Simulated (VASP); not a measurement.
# PbS: structure and properties in VASP, part 3 of 5

What structure does PbS take at this level, and what are its properties? The start is a computed cell from the Materials Project.

VASP 6.6.1; PBE with D3(BJ); plane waves and PAW (Pb_d, S).

So far, gap on the k-mesh (eV): step 2 (relaxing cell and atoms (PBE + D3(BJ))) 0.366; step 3 (second relaxation) 0.364; step 4 (single point with fields (PBE + D3(BJ))) 0.364.

**5. Bands along the symmetry lines (PBE + D3(BJ))**

The mesh alone shows little of the dispersion and can miss band extrema, so KPOINTS_OPT adds a path through the symmetry points after the self-consistent cycle.

The input, INCAR:

```
SYSTEM = PbS
PREC = Accurate
ENCUT = 400
EDIFF = 1E-06
NELM = 100
ISMEAR = 0
SIGMA = 0.05
LREAL = .FALSE.
ALGO = Normal
GGA = PE
IVDW = 12
NBANDS = 61
LORBIT = 11
LWAVE = .FALSE.
LCHARG = .FALSE.
KPAR = 4
```

The input, POSCAR:

```
PbS
1.0
    8.3750713098      0.0000000000      0.0000000000
    0.0000000000      4.1891968780      0.0000000000
    0.0000000000      0.0000000000      5.9483193259
Pb S
4 4
Direct
    0.1241360024      0.7500000000      0.7499548056
    0.6241360024      0.7500000000      0.7500451944
    0.8758639976      0.2500000000      0.2500451944
    0.3758639976      0.2500000000      0.2499548056
    0.8746943132      0.2500000000      0.7506121603
    0.3746943132      0.2500000000      0.7493878397
    0.1253056868      0.7500000000      0.2493878397
    0.6253056868      0.7500000000      0.2506121603
```

The input, KPOINTS:

```
Automatic mesh
0
Gamma
3 5 4
0 0 0
```

The input, KPOINTS_OPT:

```
Line mode
12
Line-mode
Reciprocal
  0.00000000   0.00000000   0.00000000 GAMMA
  0.00000000   0.50000000   0.00000000 X

  0.00000000   0.50000000   0.00000000 X
  0.00000000   0.50000000   0.50000000 S

  0.00000000   0.50000000   0.50000000 S
  0.00000000   0.00000000   0.50000000 Y

  0.00000000   0.00000000   0.50000000 Y
  0.00000000   0.00000000   0.00000000 GAMMA

  0.00000000   0.00000000   0.00000000 GAMMA
  0.50000000   0.00000000   0.00000000 Z

  0.50000000   0.00000000   0.00000000 Z
  0.50000000   0.50000000   0.00000000 U

  0.50000000   0.50000000   0.00000000 U
  0.50000000   0.50000000   0.50000000 R

  0.50000000   0.50000000   0.50000000 R
  0.50000000   0.00000000   0.50000000 T

  0.50000000   0.00000000   0.50000000 T
  0.50000000   0.00000000   0.00000000 Z

  0.00000000   0.00000000   0.50000000 Y
  0.50000000   0.00000000   0.50000000 T

  0.50000000   0.50000000   0.00000000 U
  0.00000000   0.50000000   0.00000000 X

  0.00000000   0.50000000   0.50000000 S
  0.50000000   0.50000000   0.50000000 R
```

The projector-augmented-wave data sets are Pb_d and S (PBE family, release 64).

Command:

```
$ mpirun -np 4 vasp_std
```

The program printed:

```text
[... set-up lines as in an earlier step ...]
 entering main loop
       N       E                     dE             d eps       ncg     rms          rms(c)
DAV:   1     0.858042147584E+03    0.85804E+03   -0.30193E+04  2196   0.118E+03
DAV:   2     0.801368850369E+02   -0.77791E+03   -0.73588E+03  2236   0.357E+02
DAV:   3    -0.299406397633E+02   -0.11008E+03   -0.10391E+03  2762   0.161E+02
DAV:   4    -0.366448026625E+02   -0.67042E+01   -0.66365E+01  2736   0.407E+01
DAV:   5    -0.369298986969E+02   -0.28510E+00   -0.28493E+00  2792   0.807E+00    0.963E+00
DAV:   6    -0.349669657004E+02    0.19629E+01   -0.26667E+00  3001   0.867E+00    0.591E+00
DAV:   7    -0.350016237009E+02   -0.34658E-01   -0.92935E-01  2688   0.267E+00    0.371E+00
DAV:   8    -0.350286308268E+02   -0.27007E-01   -0.13528E-01  2868   0.265E+00    0.207E+00
DAV:   9    -0.350095697336E+02    0.19061E-01   -0.29878E-02  2904   0.137E+00    0.364E-01
DAV:  10    -0.350106041556E+02   -0.10344E-02   -0.70879E-03  2844   0.292E-01    0.212E-01
DAV:  11    -0.350106400436E+02   -0.35888E-04   -0.34705E-04  2800   0.123E-01    0.351E-02
DAV:  12    -0.350106419735E+02   -0.19299E-05   -0.27158E-05  2734   0.245E-02    0.785E-03
DAV:  13    -0.350106398879E+02    0.20856E-05   -0.36632E-06  2312   0.107E-02    0.255E-03
DAV:  14    -0.350106397066E+02    0.18135E-06   -0.96337E-07  1684   0.527E-03
   1 F= -.37788071E+02 E0= -.37788071E+02  d E =-.338199E-08
 Start KPOINTS_OPT (optional k-point list driver)
k-point batch [1-18\144]
       N       E                     dE             ncg
DAV:   1     0.828351478840E+04   -0.14137E+05     2196
DAV:   2    -0.574354713246E+04   -0.14027E+05     2252
DAV:   3    -0.773244111325E+04   -0.19889E+04     2755
DAV:   4    -0.785684744149E+04   -0.12441E+03     2744
DAV:   5    -0.786216011158E+04   -0.53127E+01     2736
DAV:   6    -0.786241124743E+04   -0.25114E+00     3088
DAV:   7    -0.786241600586E+04   -0.47584E-02     3067
DAV:   8    -0.786241607318E+04   -0.67319E-04     3064
DAV:   9    -0.786241607453E+04   -0.13480E-05     1806
DAV:  10    -0.786241607481E+04   -0.28364E-06     1448
[...]
k-point batch [127-144\144]
       N       E                     dE             ncg
DAV:   1     0.809048548672E+04   -0.28264E+05     2196
DAV:   2    -0.573909587816E+04   -0.13830E+05     2236
DAV:   3    -0.766161353114E+04   -0.19225E+04     2784
DAV:   4    -0.778053551203E+04   -0.11892E+03     2632
DAV:   5    -0.778566977051E+04   -0.51343E+01     2784
DAV:   6    -0.778592815162E+04   -0.25838E+00     3112
DAV:   7    -0.778593273660E+04   -0.45850E-02     3112
DAV:   8    -0.778593279994E+04   -0.63338E-04     2960
DAV:   9    -0.778593280094E+04   -0.99967E-06     1760
```

Elapsed: 89 s, on 4 MPI ranks of Intel Xeon 6975P-C (Granite Rapids), shared host; peak memory 1.6 GiB; 5.9 min of CPU time.

OUTCAR, selected parts (step 5):

```text
   k-points           NKPTS =     18   k-points in BZ     NKDIM =     18   number of bands    NBANDS=     61

   NELECT =      80.0000    total number of electrons

 E-fermi :   6.0036

 Edisp (eV)   -2.77743

  Total       0.02829     0.02306     0.02844     0.00000    -0.00000     0.00000
  in kB       0.21719     0.17704     0.21830     0.00000    -0.00000     0.00000
  external pressure =        0.20 kB  Pullay stress =        0.00 kB

 POSITION                                       TOTAL-FORCE (eV/Angst)
 -----------------------------------------------------------------------------------
      1.03965      3.14190      4.46097         0.009235      0.000000     -0.001562
      5.22718      3.14190      4.46151         0.009235      0.000000      0.001562
      7.33542      1.04730      1.48735        -0.009235     -0.000000      0.001562
      3.14789      1.04730      1.48681        -0.009235     -0.000000     -0.001562
      7.32563      1.04730      4.46488        -0.000992     -0.000000     -0.005524
      3.13809      1.04730      4.45760        -0.000992     -0.000000      0.005524
      1.04944      3.14190      1.48344         0.000992     -0.000000      0.005524
      5.23698      3.14190      1.49072         0.000992     -0.000000     -0.005524
 -----------------------------------------------------------------------------------
    total drift:                               -0.000000      0.000000      0.000000

  FREE ENERGIE OF THE ION-ELECTRON SYSTEM (eV)
  ---------------------------------------------------
  free  energy   TOTEN  =       -37.7880712531 eV

  energy  without entropy=      -37.7880712497  energy(sigma->0) =      -37.78807125

[... 15 parts as in an earlier step ...]

[... 2 further parts left out ...]
```

Within 0.02 Å the cell has space group Pmmn; at a tight tolerance a small distortion makes it Pnma. Spin-orbit coupling is off here; with elements this heavy it splits and shifts levels by tenths of an eV or more.

This step gave:

```
SCF cycles                        : 14
bands                             : 61
Fermi energy                      : 6.004 eV
pressure                          : 0.02042 GPa
least gap on mesh and path        : 0.3619 eV
least direct gap on mesh and path : 0.3636 eV
valence top at k                  : 0, 0.5, 0.5
least direct gap at k             : 0, 0.5, 0.5
```

Electronic bands along the path, in eV, zero at the valence-band top; v1 is the highest filled band, c1 the lowest empty one:

```csv
point,v4,v3,v2,v1,c1,c2,c3,c4
Γ,-1.90,-1.89,-0.79,-0.77,1.43,1.43,2.43,2.44
0.45 of the way,-2.03,-2.02,-1.91,-1.34,2.96,3.13,3.13,3.49
X,-1.90,-1.90,-0.78,-0.78,1.43,1.43,2.44,2.44
0.55 of the way,-1.83,-1.83,-0.51,-0.51,0.92,0.92,2.17,2.17
S,-1.05,-1.05,0.00,0.00,0.36,0.36,1.95,1.95
0.55 of the way,-1.21,-1.21,-0.99,-0.99,1.44,1.44,1.72,1.72
Y,-1.76,-1.76,0.00,0.00,0.36,0.36,1.95,1.95
0.55 of the way,-1.85,-1.48,-0.61,-0.59,1.05,1.05,2.23,2.23
Γ,-1.90,-1.89,-0.79,-0.77,1.43,1.43,2.43,2.44
0.45 of the way,-1.93,-1.71,-1.55,-0.55,1.41,2.22,2.47,3.01
Z,-1.87,-1.87,-1.21,-1.21,2.69,2.69,3.33,3.33
0.45 of the way,-1.53,-1.53,-1.04,-1.04,2.22,2.22,2.31,2.31
U,-2.22,-2.22,-2.22,-2.22,3.43,3.43,3.43,3.43
0.45 of the way,-2.28,-2.28,-2.28,-2.28,2.94,2.94,2.94,2.94
R,-1.02,-1.02,-1.02,-1.02,1.54,1.54,1.54,1.54
0.45 of the way,-0.89,-0.89,-0.88,-0.88,1.48,1.48,1.49,1.49
T,-1.11,-1.11,-1.10,-1.10,1.58,1.58,1.60,1.60
0.45 of the way,-1.98,-1.98,-1.12,-1.12,2.24,2.24,2.76,2.76
Z,-1.87,-1.87,-1.21,-1.21,2.69,2.69,3.33,3.33
jump to Y,-1.76,-1.76,0.00,0.00,0.36,0.36,1.95,1.95
0.45 of the way,-1.61,-1.61,-0.43,-0.43,0.80,0.80,2.24,2.24
T,-1.11,-1.11,-1.10,-1.10,1.58,1.58,1.60,1.60
jump to U,-2.22,-2.22,-2.22,-2.22,3.43,3.43,3.43,3.43
0.55 of the way,-2.59,-2.59,-1.07,-1.07,1.83,1.83,3.19,3.19
X,-1.90,-1.90,-0.78,-0.78,1.43,1.43,2.44,2.44
jump to S,-1.05,-1.05,0.00,0.00,0.36,0.36,1.95,1.95
```

Of the projections kept (Pb, S), the largest for each band there; the rest of the weight can lie on other orbitals:

```csv
point,v4,v3,v2,v1,c1,c2,c3,c4
Γ,S 0.91,S 0.92,S 0.60,S 0.60,Pb 0.62,Pb 0.62,Pb 0.92,Pb 0.93
X,S 0.92,S 0.92,S 0.60,S 0.60,Pb 0.62,Pb 0.62,Pb 0.92,Pb 0.92
S,S 0.80,S 0.80,S 0.61,S 0.61,Pb 0.72,Pb 0.72,Pb 1.00,Pb 1.00
Y,S 0.65,S 0.65,S 0.61,S 0.61,Pb 0.72,Pb 0.72,Pb 1.00,Pb 1.00
Γ,S 0.91,S 0.92,S 0.60,S 0.60,Pb 0.62,Pb 0.62,Pb 0.92,Pb 0.93
Z,S 0.92,S 0.92,S 0.76,S 0.76,Pb 0.84,Pb 0.84,S 0.51,S 0.51
```

The path finds the gap of the mesh within 0.02 eV, so the mesh comes close to both band edges.

**6. Total and projected DOS (PBE + D3(BJ))**

A density of states needs more k-points than a total energy; ISMEAR = -5 takes tetrahedra, and LORBIT projects the states on the PAW spheres. The mesh is finer than in the run before.

Edit INCAR of step 5 so:

```diff
@@ -5,3 +5,3 @@
 NELM = 100
-ISMEAR = 0
+ISMEAR = -5
 SIGMA = 0.05
@@ -16 +16,2 @@
 KPAR = 4
+NEDOS = 2001
```

POSCAR is that of step 5.

The input, KPOINTS:

```
Automatic mesh
0
Gamma
4 8 6
0 0 0
```

Command:

```
$ mpirun -np 4 vasp_std
```

The program printed:

```text
[... set-up lines as in an earlier step ...]
 entering main loop
       N       E                     dE             d eps       ncg     rms          rms(c)
DAV:   1     0.865307722012E+03    0.86531E+03   -0.30403E+04  7320   0.119E+03
DAV:   2     0.831878136180E+02   -0.78212E+03   -0.73838E+03  7504   0.358E+02
DAV:   3    -0.294534444964E+02   -0.11264E+03   -0.10597E+03  9215   0.163E+02
DAV:   4    -0.366239242774E+02   -0.71705E+01   -0.70894E+01  8936   0.415E+01
DAV:   5    -0.369370372222E+02   -0.31311E+00   -0.31288E+00  9267   0.844E+00    0.960E+00
DAV:   6    -0.349772693158E+02    0.19598E+01   -0.26552E+00 10154   0.869E+00    0.589E+00
DAV:   7    -0.350113161936E+02   -0.34047E-01   -0.93227E-01  9024   0.267E+00    0.371E+00
DAV:   8    -0.350392772659E+02   -0.27961E-01   -0.14115E-01  9674   0.273E+00    0.211E+00
DAV:   9    -0.350193084874E+02    0.19969E-01   -0.31592E-02  9675   0.141E+00    0.363E-01
DAV:  10    -0.350203266022E+02   -0.10181E-02   -0.72238E-03  9289   0.293E-01    0.192E-01
DAV:  11    -0.350203802601E+02   -0.53658E-04   -0.35873E-04  9395   0.123E-01    0.305E-02
DAV:  12    -0.350203831814E+02   -0.29213E-05   -0.23181E-05  9004   0.222E-02    0.130E-02
DAV:  13    -0.350203802492E+02    0.29322E-05   -0.50365E-06  7713   0.154E-02    0.262E-03
DAV:  14    -0.350203800154E+02    0.23381E-06   -0.12755E-06  5871   0.578E-03
   1 F= -.37797812E+02 E0= -.37797812E+02  d E =0.000000E+00
```

The job ended after 46 s (4 MPI ranks; peak memory 2 GiB).

OUTCAR, selected parts (step 6):

```text
   k-points           NKPTS =     60   k-points in BZ     NKDIM =     60   number of bands    NBANDS=     61

   NELECT =      80.0000    total number of electrons

 E-fermi :   5.8388

 k-point     1 :       0.0000    0.0000    0.0000
  band No.  band energies     occupation
    ...
     36       3.6724      2.00000
     37       3.9234      2.00000
     38       3.9299      2.00000
     39       5.0320      2.00000
     40       5.0499      2.00000
     41       7.2507      0.00000
     42       7.2571      0.00000
     43       8.2577      0.00000
     44       8.2618      0.00000
     45       9.6967      0.00000
    ...

 Edisp (eV)   -2.77743

  Total       0.26055     0.24148    -0.42767     0.00000     0.00000     0.00000
  in kB       2.00030     1.85390    -3.28325     0.00000     0.00000     0.00000
  external pressure =        0.19 kB  Pullay stress =        0.00 kB

 POSITION                                       TOTAL-FORCE (eV/Angst)
 -----------------------------------------------------------------------------------
      1.03965      3.14190      4.46097         0.009767      0.000000     -0.001637
      5.22718      3.14190      4.46151         0.009767     -0.000000      0.001637
      7.33542      1.04730      1.48735        -0.009767     -0.000000      0.001637
      3.14789      1.04730      1.48681        -0.009767     -0.000000     -0.001637
      7.32563      1.04730      4.46488        -0.000520      0.000000     -0.005393
      3.13809      1.04730      4.45760        -0.000520     -0.000000      0.005393
      1.04944      3.14190      1.48344         0.000520     -0.000000      0.005393
      5.23698      3.14190      1.49072         0.000520     -0.000000     -0.005393
 -----------------------------------------------------------------------------------
    total drift:                               -0.000000      0.000000      0.000000

  FREE ENERGIE OF THE ION-ELECTRON SYSTEM (eV)
  ---------------------------------------------------
  free  energy   TOTEN  =       -37.7978115619 eV

  energy  without entropy=      -37.7978115619  energy(sigma->0) =      -37.79781156

[... 7 parts as in an earlier step ...]

[... 9 further parts left out ...]
```

Numbers from this step:

```yaml
irreducible_k_points: 60
free_energy_toten: -37.80 eV
fermi_energy: 5.839 eV
pressure: 0.01903 GPa
least_direct_gap_at_k: 0, 0, 0.5
gap_on_the_k_mesh: 0.3618 eV
least_direct_gap_on_the_k_mesh: 0.3636 eV
```

The density of states has structure finer than the step of the table below, so its rows give means over 0.5 eV, whole bins alone (the curve runs from -12.0 to 2.11 eV). Peaks (eV: height): total -8.08: 8.45, -2.40: 9.47, -1.00: 7.26; S p -2.33: 3.84, -1.00: 3.03; Pb p -3.10: 0.751; Pb s -8.08: 4.92, -1.00: 0.991; S s -7.61: 0.441, -1.00: 0.058, 2.03: 0.269.

States under -12.0 eV and over 2.1 eV are left out. Table of density of states by energy, zero at the valence-band top; means over each step; values in states/eV/cell:

```csv
energy (eV),total,S p,Pb p,Pb s,S s
-9.5,0,0,0,0,0
-9.0,0.0768,0.00509,9.6e-5,0.0423,0.00106
-8.5,4.37,0.260,0.00955,2.47,0.108
-8.0,6.82,0.340,0.0189,3.92,0.346
-7.5,3.54,0.142,0.0111,2.00,0.364
-7.0,0.892,0.0368,0.00287,0.453,0.169
-6.5,0.327,0.00953,8.4e-4,0.167,0.0759
-6.0,0.0146,2.2e-4,0,0.00765,0.00367
-5.5,1.1e-4,2.6e-5,1.5e-5,0,0
-5.0,0.668,0.171,0.0901,0.00905,5.4e-4
-4.5,2.57,0.700,0.333,0.0343,0.00551
-4.0,3.98,1.18,0.483,0.0564,0.0137
-3.5,6.22,2.04,0.697,0.0758,0.0234
-3.0,7.24,2.62,0.706,0.113,0.0303
-2.5,8.30,3.31,0.629,0.183,0.0382
-2.0,7.11,3.10,0.352,0.213,0.0316
-1.5,4.69,1.88,0.245,0.490,0.0319
-1.0,6.00,2.42,0.236,0.846,0.0506
-0.5,1.34,0.516,0.0545,0.236,0.0135
0.0,0.0256,0.00976,8.9e-4,0.00529,1.4e-4
0.5,0.0837,0.00453,0.0224,6.1e-4,0.00742
1.0,1.01,0.0725,0.276,0.0109,0.0790
1.5,3.47,0.252,1.05,0.0380,0.229
```

The gap on this mesh is 0.36 eV. In the top eV of the valence band the largest shares in the PAW spheres are S p 39 % and Pb s 16 %; in the lowest eV of the conduction band, Pb p 28 %, S s 8 % and S p 7 %. The rest lies in smaller channels or between the spheres.

(Continued in part 4 of 5.)

[Lines on the potential files, build, host, timing and source positions are cut from VASP's logs without a mark.]

[Logs are printed without paths, hosts, clocks, repeated set-up lines and the standing remarks that a program may print on its own settings, such as how far it seeks lower states.]

[Hosts, paths, dates, database ids (printed as entryN), source tags and the programs' standing remarks are cut or masked in the printed files.]

[A measured line is paired with the nearest computed mode of its activity, which favours agreement.]

[In band tables of VASP the shares of atoms and orbitals are scaled to a sum of 1 inside the atoms' spheres.]
